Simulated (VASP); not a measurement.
# SnS (Herzenbergite): how numerical settings change the zone-centre modes, part 3 of 3

Aim: test the modes of SnS (Herzenbergite) against the numerical settings. The starting structure is a measured crystal structure from the Crystallography Open Database.

VASP 6.6.1.

Results so far: reference B2g (3) 278.3 cm⁻¹.

The database entry behind the starting cell is an old determination (1935), so it need not match the best structure at ambient conditions.

## 4. Modes with a cutoff of 260 eV

Level of this step: LDA; plane waves and PAW (Sn_d, S) (VASP).

Against step 2 the input has ENCUT = 260.

INCAR

```
SYSTEM = SnS
PREC = Accurate
ENCUT = 260
EDIFF = 1E-08
NELM = 100
ISMEAR = 0
SIGMA = 0.03
LREAL = .FALSE.
ALGO = Normal
GGA = CA
NBANDS = 49
LORBIT = 11
LWAVE = .FALSE.
LCHARG = .FALSE.
KPAR = 8
IBRION = 6
NFREE = 2
POTIM = 0.015
NSW = 1
ISIF = 2
```

POSCAR

```
SnS
1.0
   11.0086773205      0.0000000000      0.0000000000
    0.0000000000      3.9570691218      0.0000000000
    0.0000000000      0.0000000000      4.1817333724
Sn S
4 4
Direct
    0.3820249209      0.7500000000      0.6061589705
    0.8820249209      0.7500000000      0.8938410295
    0.6179750791      0.2500000000      0.3938410295
    0.1179750791      0.2500000000      0.1061589705
    0.3531682197      0.2500000000      0.0231424634
    0.8531682197      0.2500000000      0.4768575366
    0.6468317803      0.7500000000      0.9768575366
    0.1468317803      0.7500000000      0.5231424634
```

KPOINTS

```
Automatic mesh
0
Gamma
2 6 6
0 0 0
```

Potentials, in the order of the species: Sn_d and S (LDA family, release 64).

Launch:

```bash
mpirun -np 8 vasp_std
```

Log:

```text
[banner, memory and clock lines left out]
running    8 mpi-ranks, on    1 nodes
[...]
[... a notice as in an earlier step ...]

 LDA part: xc-table for (Slater(with rela. corr.)+CA(PZ))
 , standard interpolation
 POSCAR, INCAR and KPOINTS ok, starting setup
[...]
entering main loop
       N       E                     dE             d eps       ncg     rms          rms(c)
DAV:   1     0.691845299255E+03    0.69185E+03   -0.25522E+04  3232   0.146E+03
DAV:   2     0.655032769090E+02   -0.62634E+03   -0.60656E+03  3240   0.438E+02
DAV:   3    -0.358264538783E+02   -0.10133E+03   -0.96971E+02  3790   0.164E+02
DAV:   4    -0.414499665139E+02   -0.56235E+01   -0.55374E+01  3727   0.395E+01
[...]
DAV:  14    -0.404389676941E+02    0.14858E-06   -0.41959E-07  4203   0.445E-03    0.219E-03
DAV:  15    -0.404389676825E+02    0.11623E-07   -0.27152E-07  3467   0.212E-03    0.842E-04
DAV:  16    -0.404389676791E+02    0.33306E-08   -0.19623E-08  2543   0.931E-04
   1 F= -.40438968E+02 E0= -.40438968E+02  d E =-.194294E-11
[... from here on, the cycles between the ionic steps are left out ...]
   2 F= -.40438396E+02 E0= -.40438396E+02  d E =-.102916E-11
   3 F= -.40438230E+02 E0= -.40438230E+02  d E =-.588117E-22
   4 F= -.40438688E+02 E0= -.40438688E+02  d E =-.162515E-11
   5 F= -.40438688E+02 E0= -.40438688E+02  d E =-.231617E-11
   6 F= -.40438535E+02 E0= -.40438535E+02  d E =-.151564E-11
   7 F= -.40438640E+02 E0= -.40438640E+02  d E =-.457643E-11
   8 F= -.40438380E+02 E0= -.40438380E+02  d E =-.441295E-20
   9 F= -.40438354E+02 E0= -.40438354E+02  d E =-.169657E-11
  10 F= -.40438589E+02 E0= -.40438589E+02  d E =-.244425E-11
  11 F= -.40438589E+02 E0= -.40438589E+02  d E =-.160084E-11
  12 F= -.40438529E+02 E0= -.40438529E+02  d E =-.252679E-11
  13 F= -.40438478E+02 E0= -.40438478E+02  d E =-.195405E-11
 Finite differences progress:
  Degree of freedom:   6/  6
  Displacement:        2/  2
  Total:              12/ 12
```

The job ended after 73 s (8 MPI ranks of Intel Xeon 6975P-C (Granite Rapids), shared host; peak memory 2.8 GiB).

Parts of OUTCAR (step 4):

```text
  Total       -0.6343534     -0.5522027     -0.5237577      0.0000000      0.0000000      0.0049055
  in kB       -5.5792616     -4.8567305     -4.6065515      0.0000000      0.0000000      0.0431446
  external PRESSURE =      -5.0141812 kB  Pullay stress =       0.0000000 kB

 POSITION                                       TOTAL-FORCE (eV/Angst)
 -----------------------------------------------------------------------------------
      4.20559      2.96780      2.53480         0.014801      0.000000     -0.043964
      9.70993      2.96780      3.73780         0.002031      0.000000      0.002323
      6.80309      0.98927      1.64694        -0.008979      0.000000      0.002590
      1.29875      0.98927      0.44393        -0.007563      0.000000     -0.002859
      3.88791      0.98927      0.08178        -0.006205      0.000000      0.064290
      9.39225      0.98927      1.99409         0.001430      0.000000     -0.002377
      7.12076      2.96780      4.08496         0.002233      0.000000     -0.006545
      1.61642      2.96780      2.18764         0.002253      0.000000     -0.013458
 -----------------------------------------------------------------------------------
    total drift:                                0.000042      0.000000     -0.000227

  FREE ENERGIE OF THE ION-ELECTRON SYSTEM (eV)
  ---------------------------------------------------
  free  energy   TOTEN  =       -40.4384779524 eV

  energy  without entropy=      -40.4384779524  energy(sigma->0) =      -40.43847795

[... 1 part as in an earlier step ...]

[... 2 further parts left out ...]
[key lines of the parts left out:]
E-fermi :   6.9010
```

With a cutoff of 260 eV the compared modes are at the top B2g (3) 279.1, Ag (4) 223.9 cm⁻¹, at the bottom B3g (1) 51.2, Ag (1) 41.1 cm⁻¹, with 15 more of the listed ones between; the largest shift among the levels compared is +1.9 cm⁻¹, in B2u, from the reference.

## 5. Modes with a 4×8×6 mesh

Against step 2 the input has a 4×8×6 mesh.

Changes to INCAR since step 4:

```diff
@@ -2,3 +2,3 @@
 PREC = Accurate
-ENCUT = 260
+ENCUT = 450
 EDIFF = 1E-08
```

POSCAR is that of step 4.

KPOINTS

```
Automatic mesh
0
Gamma
4 8 6
0 0 0
```

Launch:

```bash
mpirun -np 8 vasp_std
```

Log:

```text
[... set-up lines as in an earlier step ...]
 entering main loop
       N       E                     dE             d eps       ncg     rms          rms(c)
DAV:   1     0.863362952157E+03    0.86336E+03   -0.34258E+04  6307   0.206E+03
DAV:   2     0.113276268524E+03   -0.75009E+03   -0.72596E+03  5904   0.598E+02
DAV:   3    -0.310966126415E+02   -0.14437E+03   -0.13770E+03  7036   0.207E+02
DAV:   4    -0.412862372729E+02   -0.10190E+02   -0.10019E+02  7016   0.565E+01
[...]
DAV:  14    -0.405032980787E+02    0.10790E-06   -0.34056E-07  7825   0.446E-03    0.153E-03
DAV:  15    -0.405032980734E+02    0.52860E-08   -0.20227E-07  6477   0.186E-03    0.824E-04
DAV:  16    -0.405032980713E+02    0.20809E-08   -0.12193E-08  4308   0.825E-04
   1 F= -.40503298E+02 E0= -.40503298E+02  d E =-.179665E-24
[... from here on, the cycles between the ionic steps are left out ...]
   2 F= -.40502811E+02 E0= -.40502811E+02  d E =-.164624E-22
   3 F= -.40502472E+02 E0= -.40502472E+02  d E =-.360158E-22
   4 F= -.40503025E+02 E0= -.40503025E+02  d E =-.142546E-24
   5 F= -.40503025E+02 E0= -.40503025E+02  d E =-.228691E-24
   6 F= -.40502774E+02 E0= -.40502774E+02  d E =-.842731E-25
   7 F= -.40503082E+02 E0= -.40503082E+02  d E =-.138563E-23
   8 F= -.40503021E+02 E0= -.40503021E+02  d E =-.279900E-20
   9 F= -.40502357E+02 E0= -.40502357E+02  d E =-.124331E-24
  10 F= -.40502916E+02 E0= -.40502916E+02  d E =-.201229E-24
  11 F= -.40502916E+02 E0= -.40502916E+02  d E =-.168015E-24
  12 F= -.40503138E+02 E0= -.40503138E+02  d E =-.263748E-24
  13 F= -.40502525E+02 E0= -.40502525E+02  d E =-.200024E-24
 Finite differences progress:
  Degree of freedom:   6/  6
  Displacement:        2/  2
  Total:              12/ 12
```

Wall time 5.9 min (8 MPI ranks); peak memory 7.7 GiB; 47 min of CPU time.

Parts of OUTCAR (step 5):

```text
  Total       -0.1887877     -0.0141154      0.0395963      0.0000000      0.0000000      0.0048780
  in kB       -1.6604245     -0.1241475      0.3482568      0.0000000      0.0000000      0.0429032
  external PRESSURE =      -0.4787717 kB  Pullay stress =       0.0000000 kB

 POSITION                                       TOTAL-FORCE (eV/Angst)
 -----------------------------------------------------------------------------------
      4.20559      2.96780      2.53480         0.021182      0.000000     -0.050304
      9.70993      2.96780      3.73780         0.008774      0.000000      0.008740
      6.80309      0.98927      1.64694        -0.014953      0.000000      0.009182
      1.29875      0.98927      0.44393        -0.014030      0.000000     -0.009755
      3.88791      0.98927      0.08178         0.014899      0.000000      0.083488
      9.39225      0.98927      1.99409         0.022313      0.000000     -0.020851
      7.12076      2.96780      4.08496        -0.019197      0.000000     -0.025259
      1.61642      2.96780      2.18764        -0.018989      0.000000      0.004759
 -----------------------------------------------------------------------------------
    total drift:                               -0.000009      0.000000      0.000067

  FREE ENERGIE OF THE ION-ELECTRON SYSTEM (eV)
  ---------------------------------------------------
  free  energy   TOTEN  =       -40.5025247782 eV

  energy  without entropy=      -40.5025247782  energy(sigma->0) =      -40.50252478

[... 1 part as in an earlier step ...]

[... 2 further parts left out ...]
[key lines of the parts left out:]
E-fermi :   6.9731
```

With a 4×8×6 mesh the compared modes are at the top B2g (3) 277.2, Ag (4) 226.9 cm⁻¹, at the bottom B3g (1) 50.6, Ag (1) 39.2 cm⁻¹, with 15 more of the listed ones between; the largest shift among the levels compared is +4.0 cm⁻¹, in B1u (3), from the reference.

## 6. The runs compared

```csv
run,B2g (3),Ag (4),B1u (3),B2g (2),B3u (1),Au (1),B3g (1),Ag (1),core minutes
reference,278.3,223.8,222.6,219.6,65.6,55.7,50.9,39.6,21.9
a 1×3×3 mesh,-,-,-,-,-,-,-,-,4.53
a cutoff of 260 eV,279.1,223.9,223.1,219.6,66.2,56.2,51.2,41.1,9.73
a 4×8×6 mesh,277.2,226.9,226.6,220.8,65.6,55.8,50.6,39.2,47.5
```

Modes are in cm⁻¹, degenerate ones as one, matched between runs by symmetry and order. A number in brackets counts the listed modes of one symmetry from the lowest. The symmetry labels come from an automatic analysis and can be wrong where levels nearly coincide. Levels within 1 cm⁻¹ of another in the first run are left out, since their labels are uncertain. Between the highest four and the lowest four, 11 more are left out. Core minutes are wall time times ranks of the run shown, on a shared host.

## 7. Outcome

```
B2g (3), reference          : 278.3 cm⁻¹
Ag (1), reference           : 39.6 cm⁻¹
B2g (3), a cutoff of 260 eV : 279.1 cm⁻¹
Ag (1), a cutoff of 260 eV  : 41.1 cm⁻¹
B2g (3), a 4×8×6 mesh       : 277.2 cm⁻¹
Ag (1), a 4×8×6 mesh        : 39.2 cm⁻¹
```

**Reading.** The largest change among the matched runs comes with a 4×8×6 mesh: +4.0 cm⁻¹ in B1u (3). On finer settings the modes change by up to +4.0 cm⁻¹ in B1u (3) with a 4×8×6 mesh, not denser along every axis. Not in this comparison, since the modes couldn't be matched one by one: a 1×3×3 mesh, with frequencies from 45 to 272 cm⁻¹. The frequencies are harmonic, and the splitting of polar modes by their long-range field is left out. Further runs on this material are not shown.

[Lines on the potential files, build, host, timing and source positions are cut from VASP's logs without a mark.]

[Logs are printed without paths, hosts, clocks, repeated set-up lines and the standing remarks that a program may print on its own settings, such as how far it seeks lower states.]

[Hosts, paths, dates, database ids (printed as entryN), source tags and the programs' standing remarks are cut or masked in the printed files.]
